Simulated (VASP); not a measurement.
# Lu3TlC (Pm-3m) in VASP: a series of runs

Runs on Lu3TlC. Level: LDA. Tasks: single point.

Program: VASP 6.6.1. These are calculated values, not measurements. Logs are shortened: lines on timing, memory, paths and dates and some standing lists are left out, and cuts for length are marked.

## (1) The cell of the first run

The structure is cubic, space group Pm-3m (No. 221). Conventional cell: a = 4.746 Å, b = 4.746 Å, c = 4.746 Å, α = 90.00°, β = 90.00°, γ = 90.00°. Lu (site symmetry 4/mmm) has 2 C at 2.37 Å within 3.1 Å. Tl (site symmetry m-3m) has 12 Lu at 3.36 Å and 8 C at 4.11 Å within 4.4 Å. Within 3.1 Å of C (site symmetry m-3m) lie 6 Lu at 2.37 Å.

## (2) Single point, LDA

INCAR reads:

```
  PREC = Accurate
  ENCUT = 600
  EDIFF = 1E-6
  ISMEAR = -1
  SIGMA = 0.1
  LREAL = F
  LASPH = T
  NELM = 120
  ALGO = Normal
  ISIF = 2
  LWAVE = F
  LCHARG = T
  GGA = CA
  LELF = T
  LVHAR = T
  NBANDS = 54
  GGA_COMPAT = F
```

KPOINTS reads:

```
regular mesh
0
Gamma
  2 2 2
```

POSCAR reads:

```
Lu3TlC
1.0
    4.7460733200      0.0000000000      0.0000000000
    0.0000000000      4.7460733200      0.0000000000
    0.0000000000      0.0000000000      4.7460733200
Lu Tl C
3 1 1
Direct
    0.5000000000      0.0000000000      0.5000000000
    0.0000000000      0.5000000000      0.5000000000
    0.5000000000      0.5000000000      0.0000000000
    0.0000000000      0.0000000000      0.0000000000
    0.5000000000      0.5000000000      0.5000000000
```

Potentials or basis: VASP PAW PBE potentials, release 64 (Lu, Tl_d, C).

Run with:

```sh
$ cat potpaw_PBE.64/Lu/POTCAR potpaw_PBE.64/Tl_d/POTCAR potpaw_PBE.64/C/POTCAR > POTCAR
$ mpirun -np 1 vasp_std > vasp.out
```

OUTCAR:

```text
PREC = Accurate
   ENCUT = 600
   EDIFF = 1E-6
   ISMEAR = -1
   LREAL = F
   LASPH = T
   NELM = 120
   ISIF = 2
   GGA = CA

 ion  position               nearest neighbor table
   1  0.500  0.000  0.500-   5 2.37   5 2.37   4 3.36   2 3.36   3 3.36   4 3.36   2 3.36   3 3.36
                             3 3.36   3 3.36   2 3.36   4 3.36   4 3.36   2 3.36
   2  0.000  0.500  0.500-   5 2.37   5 2.37   4 3.36   1 3.36   3 3.36   4 3.36   1 3.36   4 3.36
                             4 3.36   1 3.36   3 3.36   3 3.36   3 3.36   1 3.36
   3  0.500  0.500  0.000-   5 2.37   5 2.37   4 3.36   1 3.36   1 3.36   2 3.36   2 3.36   1 3.36
                             4 3.36   1 3.36   2 3.36   4 3.36   2 3.36   4 3.36
   4  0.000  0.000  0.000-   1 3.36   2 3.36   3 3.36   1 3.36   2 3.36   2 3.36   3 3.36   2 3.36
                             1 3.36   3 3.36   1 3.36   3 3.36
   5  0.500  0.500  0.500-   1 2.37   2 2.37   3 2.37   3 2.37   1 2.37   2 2.37

  LATTYP: Found a simple cubic cell.
 ALAT       =     4.7460733200

  Lattice vectors:

 A1 = (   4.7460733200,   0.0000000000,   0.0000000000)
 A2 = (   0.0000000000,   4.7460733200,   0.0000000000)
 A3 = (   0.0000000000,   0.0000000000,   4.7460733200)

Analysis of symmetry for initial positions (statically):
=====================================================================
 Subroutine PRICEL returns:
 Original cell was already a primitive cell.

 Routine SETGRP: Setting up the symmetry group for a
 simple cubic supercell.

 Subroutine GETGRP returns: Found 48 space group operations
 (whereof 48 operations were pure point group operations)
 out of a pool of 48 trial point group operations.

The static configuration has the point symmetry O_h .

Analysis of symmetry for dynamics (positions and initial velocities):
=====================================================================
 Subroutine PRICEL returns:
 Original cell was already a primitive cell.

 Routine SETGRP: Setting up the symmetry group for a
 simple cubic supercell.

 Subroutine GETGRP returns: Found 48 space group operations
 (whereof 48 operations were pure point group operations)
 out of a pool of 48 trial point group operations.

The dynamic configuration has the point symmetry O_h .

 Subroutine INISYM returns: Found 48 space group operations
 (whereof 48 operations are pure point group operations),
 and found     1 'primitive' translations

----------------------------------------------------------------------------------------

                                     Primitive cell

  volume of cell :     106.9063

  direct lattice vectors                    reciprocal lattice vectors
     4.746073320  0.000000000  0.000000000     0.210700495  0.000000000  0.000000000
     0.000000000  4.746073320  0.000000000     0.000000000  0.210700495  0.000000000
     0.000000000  0.000000000  4.746073320     0.000000000  0.000000000  0.210700495

  length of vectors
     4.746073320  4.746073320  4.746073320     0.210700495  0.210700495  0.210700495

  position of ions in fractional coordinates (direct lattice)
     0.500000000  0.000000000  0.500000000
     0.000000000  0.500000000  0.500000000
     0.500000000  0.500000000  0.000000000
     0.000000000  0.000000000  0.000000000
     0.500000000  0.500000000  0.500000000

  ion indices of the primitive-cell ions
   primitive index   ion index
                 1           1
                 2           2
                 3           3
                 4           4
                 5           5

----------------------------------------------------------------------------------------

 KPOINTS: regular mesh

Automatic generation of k-mesh.
 Grid dimensions read from file:
 generate k-points for:    2    2    2

 Generating k-lattice:

  Cartesian coordinates                     Fractional coordinates (reciprocal lattice)
     0.105350248  0.000000000  0.000000000     0.500000000  0.000000000  0.000000000
     0.000000000  0.105350248  0.000000000     0.000000000  0.500000000  0.000000000
     0.000000000  0.000000000  0.105350248     0.000000000  0.000000000  0.500000000

  Length of vectors
     0.105350248  0.105350248  0.105350248

  Shift w.r.t. Gamma in fractional coordinates (k-lattice)
     0.000000000  0.000000000  0.000000000

 Subroutine IBZKPT returns following result:
 ===========================================

 Found      4 irreducible k-points:

 Following reciprocal coordinates:
            Coordinates               Weight
  0.000000  0.000000  0.000000      1.000000
  0.500000  0.000000  0.000000      3.000000
  0.500000  0.500000  0.000000      3.000000
  0.500000  0.500000  0.500000      1.000000
   k-points           NKPTS =      4   k-points in BZ     NKDIM =      4   number of bands    NBANDS=     54
   number of dos      NEDOS =    301   number of ions     NIONS =      5
   total plane-waves  NPLWV =  64000
   dimension x,y,z NGX =    40 NGY =   40 NGZ =   40
   dimension x,y,z NGXF=    80 NGYF=   80 NGZF=   80
   ions per type =               3   1   1
   NGX,Y,Z   is equivalent  to a cutoff of  14.01, 14.01, 14.01 a.u.
   NGXF,Y,Z  is equivalent  to a cutoff of  28.02, 28.02, 28.02 a.u.
 SYSTEM =  unknown system
   PREC   = accura    normal or accurate (medium, high low for compatibility)
   ISTART =      0    job   : 0-new  1-cont  2-samecut
   ICHARG =      2    charge: 1-file 2-atom 10-const
   ISPIN  =      1    spin polarized calculation?
   LNONCOLLINEAR =      F non collinear calculations
   LSORBIT =      F    spin-orbit coupling
   LASPH  =      T    aspherical Exc in radial PAW
   ENCUT  =  600.0 eV  44.10 Ry    6.64 a.u.   9.48  9.48  9.48*2*pi/ulx,y,z
   NELM   =    120;   NELMIN=  2; NELMDL= -5     # of ELM steps
   EDIFF  = 0.1E-05   stopping-criterion for ELM
   LREAL  =      F    real-space projection
   EDIFFG = 0.1E-04   stopping-criterion for IOM
   NSW    =      0    number of steps for IOM
   IBRION =     -1    ionic relax: 0-MD 1-quasi-New 2-CG
   NFREE  =      0    steps in history (QN), initial steepest desc. (CG)
   ISIF   =      2    stress and relaxation
   ISYM   =      2    0-nonsym 1-usesym 2-fastsym
   POTIM  = 0.5000    time-step for ionic-motion
   TEBEG  =    0.0;   TEEND  =   0.0 temperature during run
   PSTRESS=    0.0 pullay stress
   NELECT =      92.0000    total number of electrons
   NUPDOWN=      -1.0000    fix difference up-down
   EMIN   =  10.00;   EMAX   =-10.00  energy-range for DOS
   EFERMI =   0.00;   METHOD = LEGACY
   ISMEAR =    -1;   SIGMA  =   0.10  broadening in eV -4-tet -1-fermi 0-gaus
   EFERMI_NEDOS =   21; number of points for ismear=-14 and -15
   IALGO  =     38    algorithm
   IMIX   =      4    mixing-type and parameters
     AMIX     =   0.40;   BMIX     =  1.00
     AMIX_MAG =   1.60;   BMIX_MAG =  1.00
  volume/ion in A,a.u.               =      21.38       144.29
  Fermi-wavevector in a.u.,A,eV,Ry     =   1.557171  2.942627 32.991159  2.424782
  Thomas-Fermi vector in A             =   2.660860
   LORBIT       =      0    0 simple, 1 ext, 2 COOP (PROOUT), +10 PAW based schemes
   GGA     = CA    functional components
   LHFCALC =     F    Hartree Fock is set to
   AEXX    =    0.0000 exact exchange contribution
   IVDW    =     0    specifies the selected vdW correction
   LEPSILON=     F    determine dielectric tensor
   LRPA    =     F    only Hartree local field effects (RPA)
 non-spin polarized calculation
  energy-cutoff  :      600.00
  volume of cell :      106.91
 maximum number of plane-waves:      3575
 NGX is ok and might be reduce to    40
   NGX = 19   NGY = 19   NGZ = 19

 number of electron      91.9999967 magnetization

 Free energy of the ion-electron system (eV)
  ---------------------------------------------------
  ext. energy  EPLUGINS =         0.00000000
  ---------------------------------------------------
  free energy    TOTEN  =       -30.74347279 eV

  energy without entropy =      -30.67975297  energy(sigma->0) =      -30.71161288

 E-fermi :   3.6833     XC(G=0): -11.6455

 val. band max:        3.1679448589   @ k =   0.0000   0.0000   0.0000
 cond. band min:       3.7525856270   @ k =   0.0000   0.0000   0.0000
 fundamental gap:      0.5846407681
 Fermi energy:         3.6832543966

 k-point     1 :       0.0000    0.0000    0.0000
  band No.  band energies     occupation
      1     -51.7654      2.00000
      2     -51.7179      2.00000
      3     -51.7179      2.00000
      4     -22.8967      2.00000
      5     -22.8967      2.00000
      6     -22.8967      2.00000
[... 46 lines left out ...]
     53       7.7013      0.00000
     54       7.7013      0.00000

 k-point     2 :       0.5000    0.0000    0.0000
  band No.  band energies     occupation
      1     -51.7495      2.00000
      2     -51.7337      2.00000
      3     -51.7179      2.00000
      4     -22.8081      2.00000
      5     -22.8081      2.00000
      6     -22.7604      2.00000
[... 46 lines left out ...]
     53       7.2328      0.00000
     54       7.2328      0.00000

 k-point     3 :       0.5000    0.5000    0.0000
  band No.  band energies     occupation
      1     -51.7337      2.00000
      2     -51.7337      2.00000
      3     -51.7336      2.00000
      4     -22.9113      2.00000
      5     -22.8007      2.00000
      6     -22.7155      2.00000
[... 46 lines left out ...]
     53       7.6246      0.00000
     54       8.4615      0.00000

 k-point     4 :       0.5000    0.5000    0.5000
  band No.  band energies     occupation
      1     -51.7336      2.00000
      2     -51.7336      2.00000
      3     -51.7336      2.00000
      4     -23.0324      2.00000
      5     -22.9077      2.00000
      6     -22.9077      2.00000
[... 46 lines left out ...]
     53       8.0224      0.00000
     54       8.4361      0.00000

------------------------ aborting loop because EDIFF is reached ----------------------------------------

  FORCE on cell =-STRESS in cart. coord.  units (eV):
  Direction    XX          YY          ZZ          XY          YZ          ZX
  --------------------------------------------------------------------------------------
  -------------------------------------------------------------------------------------
  Total       -2.4860196     -2.4860196     -2.4860196     -0.0000000      0.0000000     -0.0000000
  in kB      -37.2573362    -37.2573362    -37.2573362     -0.0000000      0.0000000     -0.0000000
  external PRESSURE =     -37.2573362 kB  Pullay stress =       0.0000000 kB

 VOLUME and BASIS-vectors are now :
 -----------------------------------------------------------------------------
  energy-cutoff  :      600.00
  volume of cell :      106.91
      direct lattice vectors                 reciprocal lattice vectors
     4.746073320  0.000000000  0.000000000     0.210700495  0.000000000  0.000000000
     0.000000000  4.746073320  0.000000000     0.000000000  0.210700495  0.000000000
     0.000000000  0.000000000  4.746073320     0.000000000  0.000000000  0.210700495

 POSITION                                       TOTAL-FORCE (eV/Angst)
 -----------------------------------------------------------------------------------
      2.37304      0.00000      2.37304         0.000000      0.000000      0.000000
      0.00000      2.37304      2.37304         0.000000      0.000000      0.000000
      2.37304      2.37304      0.00000         0.000000      0.000000      0.000000
      0.00000      0.00000      0.00000         0.000000      0.000000      0.000000
      2.37304      2.37304      2.37304         0.000000      0.000000      0.000000
 -----------------------------------------------------------------------------------
    total drift:                               -0.000000     -0.000000     -0.000000

  FREE ENERGIE OF THE ION-ELECTRON SYSTEM (eV)
  ---------------------------------------------------
  free  energy   TOTEN  =       -30.7434727877 eV

  energy  without entropy=      -30.6797529736  energy(sigma->0) =      -30.71161288
```

Run time: 47 s. Hardware: 1 thread of Intel Xeon 8481C, shared host; peak memory 0.21 GiB.

What came out:

```yaml
Free_energy: -30.7435 eV
Pressure: -3.7 GPa
Band_gap_on_the_k_mesh: zero (filled and empty bands touch)
```

Levels at points of the mesh, in eV from the Fermi level:
```csv
k point,band 42,band 43,band 44,band 45,band 46,band 47,band 48,band 49,band 50,band 51
"(0.00, 0.00, 0.00)",-0.59,-0.59,-0.52,-0.52,0.07,0.07,0.07,2.17,2.17,2.17
"(0.50, 0.00, 0.00)",-2.46,-1.04,-1.04,-0.53,-0.53,0.40,1.10,2.09,2.96,3.06
"(0.50, 0.50, 0.00)",-3.89,-1.71,-1.35,-1.35,-0.71,1.74,1.94,1.94,2.02,2.02
"(0.50, 0.50, 0.50)",-3.99,-3.99,-0.67,-0.67,-0.67,1.58,1.58,1.58,2.26,2.26
```

Caveat: the k points lie up to 0.66 Å⁻¹ apart; the PAW data sets were made with another functional, which shifts forces and pressure a little; spin-orbit coupling is left out, which moves the levels of the heavy elements.

## (3) Single point, LDA

INCAR reads:

```
PREC = Accurate ; ENCUT = 600
EDIFF = 1E-6 ; ISMEAR = -1
SIGMA = 0.1 ; LREAL = False
LASPH = True ; NELM = 120
ALGO = Normal ; ISIF = 2
LWAVE = False ; LCHARG = True
GGA = CA ; LELF = True
LVHAR = True ; NBANDS = 54
GGA_COMPAT = False
```

KPOINTS reads:

```
regular mesh
0
Gamma
  3 3 3
```

POSCAR is that of step 2.

Potentials or basis: VASP PAW PBE potentials, release 64 (Lu, Tl_d, C).

Run with:

```sh
$ cat potpaw_PBE.64/Lu/POTCAR potpaw_PBE.64/Tl_d/POTCAR potpaw_PBE.64/C/POTCAR > POTCAR
$ mpirun -np 1 vasp_std > vasp.out
```

Wall time 40 s (1 thread of Intel Xeon 8481C, shared host); peak memory 0.21 GiB.

The run converged. Its results:

```yaml
Free_energy: -31.4636 eV
Pressure: -4.4 GPa
Band_gap_on_the_k_mesh: zero (filled and empty bands touch)
```

Levels at points of the mesh, in eV from the Fermi level:
| k point | band 42 | band 43 | band 44 | band 45 | band 46 | band 47 | band 48 | band 49 | band 50 | band 51 |
| --- | --- | --- | --- | --- | --- | --- | --- | --- | --- | --- |
| (0.00, 0.00, 0.00) | -0.59 | -0.59 | -0.51 | -0.51 | 0.07 | 0.07 | 0.07 | 2.19 | 2.19 | 2.19 |

Caveat: the k points lie up to 0.44 Å⁻¹ apart; the PAW data sets were made with another functional, which shifts forces and pressure a little; spin-orbit coupling is left out, which moves the levels of the heavy elements.

## (4) Single point, LDA

INCAR reads:

```
SYSTEM = Lu3TlC
  ALGO = Normal
  EDIFF = 1E-6
  ENCUT = 600
  GGA = CA
  GGA_COMPAT = .False.
  ISIF = 2
  ISMEAR = -1
  LASPH = .True.
  LCHARG = .True.
  LELF = .True.
  LREAL = .False.
  LVHAR = .True.
  LWAVE = .False.
  NBANDS = 54
  NELM = 120
  PREC = Accurate
  SIGMA = 0.1
```

KPOINTS reads:

```
k-points
0
Gamma
  4 4 4
  0 0 0
```

POSCAR is that of step 3.

Run with:

```sh
$ cat potpaw_PBE.64/Lu/POTCAR potpaw_PBE.64/Tl_d/POTCAR potpaw_PBE.64/C/POTCAR > POTCAR
$ mpirun -np 1 vasp_std > vasp.out
```

Run time: 76 s. Hardware: 1 thread of Intel Xeon 8481C, shared host; peak memory 0.24 GiB.

It converged, with:

```yaml
Free_energy: -31.4727 eV
Pressure: -4.3 GPa
Band_gap_on_the_k_mesh: zero (filled and empty bands touch)
```

Levels at points of the mesh, in eV from the Fermi level:
| k point | band 44 | band 45 | band 46 | band 47 | band 48 | band 49 |
| --- | --- | --- | --- | --- | --- | --- |
| (0.00, 0.00, 0.00) | -0.46 | -0.46 | 0.10 | 0.10 | 0.10 | 2.23 |
| (0.50, 0.00, 0.00) | -1.02 | -0.48 | -0.48 | 0.43 | 1.15 | 2.13 |
| (0.50, 0.50, 0.00) | -1.30 | -1.30 | -0.65 | 1.79 | 1.98 | 1.98 |
| (0.50, 0.50, 0.50) | -0.61 | -0.61 | -0.61 | 1.62 | 1.62 | 1.62 |

Caveat: the cell stands under tension; the PAW data sets were made with another functional, which shifts forces and pressure a little; spin-orbit coupling is left out, which moves the levels of the heavy elements.

## (5) Overview

```csv
k mesh,gap on the mesh (eV),pressure (GPa)
2 × 2 × 2,none,-3.7
3 × 3 × 3,none,-4.4
4 × 4 × 4,none,-4.3
```

Alike in all rows: task single point; level LDA; potentials or basis VASP PAW PBE potentials, release 64 (Lu, Tl_d, C); no spin polarisation; cell as given; cutoff (eV) 600; smearing fermi-dirac 0.1 eV.

Caveats: some runs use coarse meshes; the PAW data sets were made with another functional, which shifts forces and pressure a little; spin-orbit coupling is left out, which moves the levels of the heavy elements; the cell stands under tension (at least some runs).

Total energies depend on the potentials used, so only differences within one code and one set of settings carry meaning.

The gap in the log of VASP goes by the Fermi energy; the results here count the filled bands.